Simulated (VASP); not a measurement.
# PdAu₃: convergence, self-consistent run

PdAu₃, P1 (no. 1), 32 atoms in the cell. R2SCAN; PAW potentials Au, Pd (PBE set). VASP 6.6.1.

Wanted: energy within 0.5 meV/atom; forces within 0.003 eV/Å.

What the run is for: forces in a large cell; Accuracy asked: tight; Cell repeated: 2 × 2 × 2.

POSCAR:
```
PdAu3
1.0
   -4.1051950800      4.1051950800      8.0052996000
    4.1051950800     -4.1051950800      8.0052996000
    4.1051950800      4.1051950800     -8.0052996000
Au Pd
24 8
Direct
    0.2488580000      0.2487010000     -0.0012870000
    0.2509600000      0.2514750000      0.5009030000
    0.2531920000      0.7493900000     -0.0019900000
    0.2546830000      0.7563520000      0.5055470000
    0.7481620000      0.2554020000      0.0073320000
    0.7565470000      0.2446920000      0.4983600000
    0.7476760000      0.7485430000     -0.0037290000
    0.7523010000      0.7545070000      0.5084420000
    0.1240480000      0.3809030000      0.2493440000
    0.1248530000      0.3773950000      0.7506190000
    0.1208600000      0.8704510000      0.2450850000
    0.1208190000      0.8765710000      0.7497850000
    0.6295900000      0.3760620000      0.2546710000
    0.6203330000      0.3694960000      0.7430590000
    0.6258530000      0.8677080000      0.2429740000
[... 4 lines left out ...]
    0.3793170000      0.6268300000      0.7541330000
    0.8723390000      0.1231950000      0.2504320000
    0.8760800000      0.1215240000      0.7523670000
    0.8727710000      0.6239130000      0.2478690000
    0.8794320000      0.6267820000      0.7534600000
    0.0028150000     -0.0073510000     -0.0077940000
    0.0012160000      0.0041990000      0.5066430000
   -0.0083410000      0.5025000000     -0.0068100000
    0.0038500000      0.5041320000      0.5072950000
    0.4983560000      0.0010410000     -0.0056570000
    0.5041470000      0.0031680000      0.5045660000
    0.4923800000      0.4956140000     -0.0103200000
    0.5003950000      0.4976210000      0.4992570000
```

The series start from Plane-wave cutoff (eV): 290; Projection operators (LREAL): Auto, ROPT -0.00025; Precision mode (PREC): Normal; Electronic threshold (eV): 1e-5; Parallel layout: defaults; Program: vasp_std; Bands a block (NSIM): NSIM=4. Each series keeps the choices made before it, and each single choice may use up half of a tolerance.

## Plane-wave cutoff (eV)

| Plane-wave cutoff (eV) | Energy less reference (meV/atom) | Forces, largest deviation (eV/Å) | SCF iterations | Time (s) |
|---|---|---|---|---|
| 220 | 37.88 | 0.0331 | 28 | 67 |
| 250 | -13.34 | 0.0097 | 25 | 86 |
| 290 | -10.99 | 0.0091 | 26 | 81 |
| 320 | -5.09 | 0.0074 | 28 | 106 |
| 400 (reference) | 0.00 | 0.0000 | 25 | 96 |

Chosen: 400; the next looser run is off by more than half of the tolerance, so convergence isn't shown beyond this value.

## Projection operators (LREAL)

| Projection operators (LREAL) | Energy less reference (meV/atom) | Forces, largest deviation (eV/Å) | SCF iterations | Time (s) |
|---|---|---|---|---|
| Auto, ROPT -0.005 | -6.65 | 0.3858 | 27 | 87 |
| Auto, ROPT -0.002 | -5.21 | 0.3859 | 27 | 94 |
| Auto, ROPT -0.001 | -0.27 | 0.0699 | 25 | 87 |
| Auto, ROPT -0.0005 | -0.18 | 0.0093 | 25 | 85 |
| Auto, ROPT -0.00025 | -0.47 | 0.0042 | 25 | 96 |
| Auto, ROPT -0.0001 | -0.42 | 0.0011 | 25 | 92 |
| False (reference) | 0.00 | 0.0000 | 25 | 98 |

Chosen: False; the one before it in the list is off by more than half of the tolerance.

## Precision mode (PREC)

| Precision mode (PREC) | Energy less reference (meV/atom) | Forces, largest deviation (eV/Å) | SCF iterations | Time (s) |
|---|---|---|---|---|
| SingleN | -2.65 | 0.0208 | 25 | 102 |
| Normal | 0.00 | 0.0007 | 25 | 98 |
| Accurate (reference) | 0.00 | 0.0000 | 25 | 242 |

Chosen: Normal, the loosest value from which every tighter one stays within half of the tolerance.

## Electronic threshold (eV)

| Electronic threshold (eV) | Energy less reference (meV/atom) | Forces, largest deviation (eV/Å) | SCF iterations | Time (s) |
|---|---|---|---|---|
| 0.001 | 0.08 | 0.0086 | 19 | 84 |
| 0.0001 | 0.01 | 0.0019 | 24 | 80 |
| 1e-5 | 0.00 | 0.0011 | 25 | 98 |
| 1e-6 | 0.00 | 0.0001 | 27 | 104 |
| 1e-7 (reference) | 0.00 | 0.0000 | 30 | 98 |

Chosen: 1e-5.

## Parallel layout

| Parallel layout | Energy less reference (meV/atom) | Forces, largest deviation (eV/Å) | SCF iterations | Time (s) |
|---|---|---|---|---|
| defaults | 0.00 | 0.0000 | 25 | 98 |
| NCORE=2 | 0.00 | 0.0000 | 25 | 73 |
| NCORE=4 | 0.00 | 0.0001 | 25 | 78 |
| NCORE=8 | 0.00 | 0.0001 | 25 | 89 |
| NPAR=2 | 0.00 | 0.0001 | 25 | 90 |

Chosen: defaults; no other choice that stays within half of the tolerance saves 30 % of the time.

## Program

| Program | Energy less reference (meV/atom) | Forces, largest deviation (eV/Å) | SCF iterations | Time (s) |
|---|---|---|---|---|
| vasp_std | 0.00 | 0.0000 | 25 | 98 |
| vasp_gam | 0.00 | 0.0009 | 27 | 85 |

Chosen: vasp_std.

## Bands a block (NSIM)

| Bands a block (NSIM) | Energy less reference (meV/atom) | Forces, largest deviation (eV/Å) | SCF iterations | Time (s) |
|---|---|---|---|---|
| NSIM=4 | 0.00 | 0.0000 | 25 | 98 |
| NSIM=1 | 0.00 | 0.0000 | 25 | 88 |
| NSIM=2 | 0.00 | 0.0000 | 25 | 76 |
| NSIM=8 | 0.00 | 0.0001 | 25 | 82 |
| NSIM=16 | 0.00 | 0.0002 | 25 | 77 |

Chosen: NSIM=4.

## All choices together

| Input | Energy less reference (meV/atom) | Forces, largest deviation (eV/Å) | Time (s) |
|---|---|---|---|
| the program's defaults (naive) | -11.27 | 0.0625 | 17 |
| chosen settings | 0.00 | 0.0010 | 98 |
| reference settings throughout | 0.00 | 0.0000 | 216 |

The chosen settings stay within the tolerance of the reference run, but the reference itself isn't shown to be converged in: Plane-wave cutoff (eV).

## The input

INCAR:
```
METAGGA  = R2SCAN         # meta-GGA
ISMEAR   = 1              # smearing method
SIGMA    = 0.1            # smearing width, eV
LWAVE    = False          # write WAVECAR
LCHARG   = False          # write CHGCAR
ISIF     = 2              # what is computed and relaxed
ISYM     = 0            
PREC     = Normal         # precision mode
LASPH    = True           # aspherical terms in the spheres
LREAL    = False          # projectors in reciprocal space
ALGO     = Normal         # electronic algorithm
EDIFF    = 1E-5           # SCF threshold, eV
NELM     = 120            # most SCF steps
GGA_COMPAT= False        
ENCUT    = 400            # plane-wave cutoff, eV
LMIXTAU  = True         
NSIM     = 4             
```

KPOINTS:
```
k-points
0
Gamma
  1 1 1
```

Commands:
```
cat potpaw_PBE.64/Au/POTCAR potpaw_PBE.64/Pd/POTCAR > POTCAR
mpirun -np 8 vasp_std > vasp.out
```

Limits: Only the k mesh 1 × 1 × 1 was run, so its error is untested.

The chosen input took VASP 6.6.1 98 s on 8 cores (Intel Xeon Platinum 8488C (Sapphire Rapids)), a shared host.

## An input that fails: Gamma-only program on a mesh of k points

VASP's message: You are using the Gamma-point-only version with more than one k-point or some other non-Gamma k-point.

k mesh: 1 × 1 × 1 becomes 2 × 2 × 2.

Changes against the starting input:
```
- NELM = 120
+ NELM = 92
- vasp_std
+ vasp_gam
(KPOINTS)
-k-points
+Automatic mesh
-  1 1 1
+  2 2 2
+  0 0 0
```
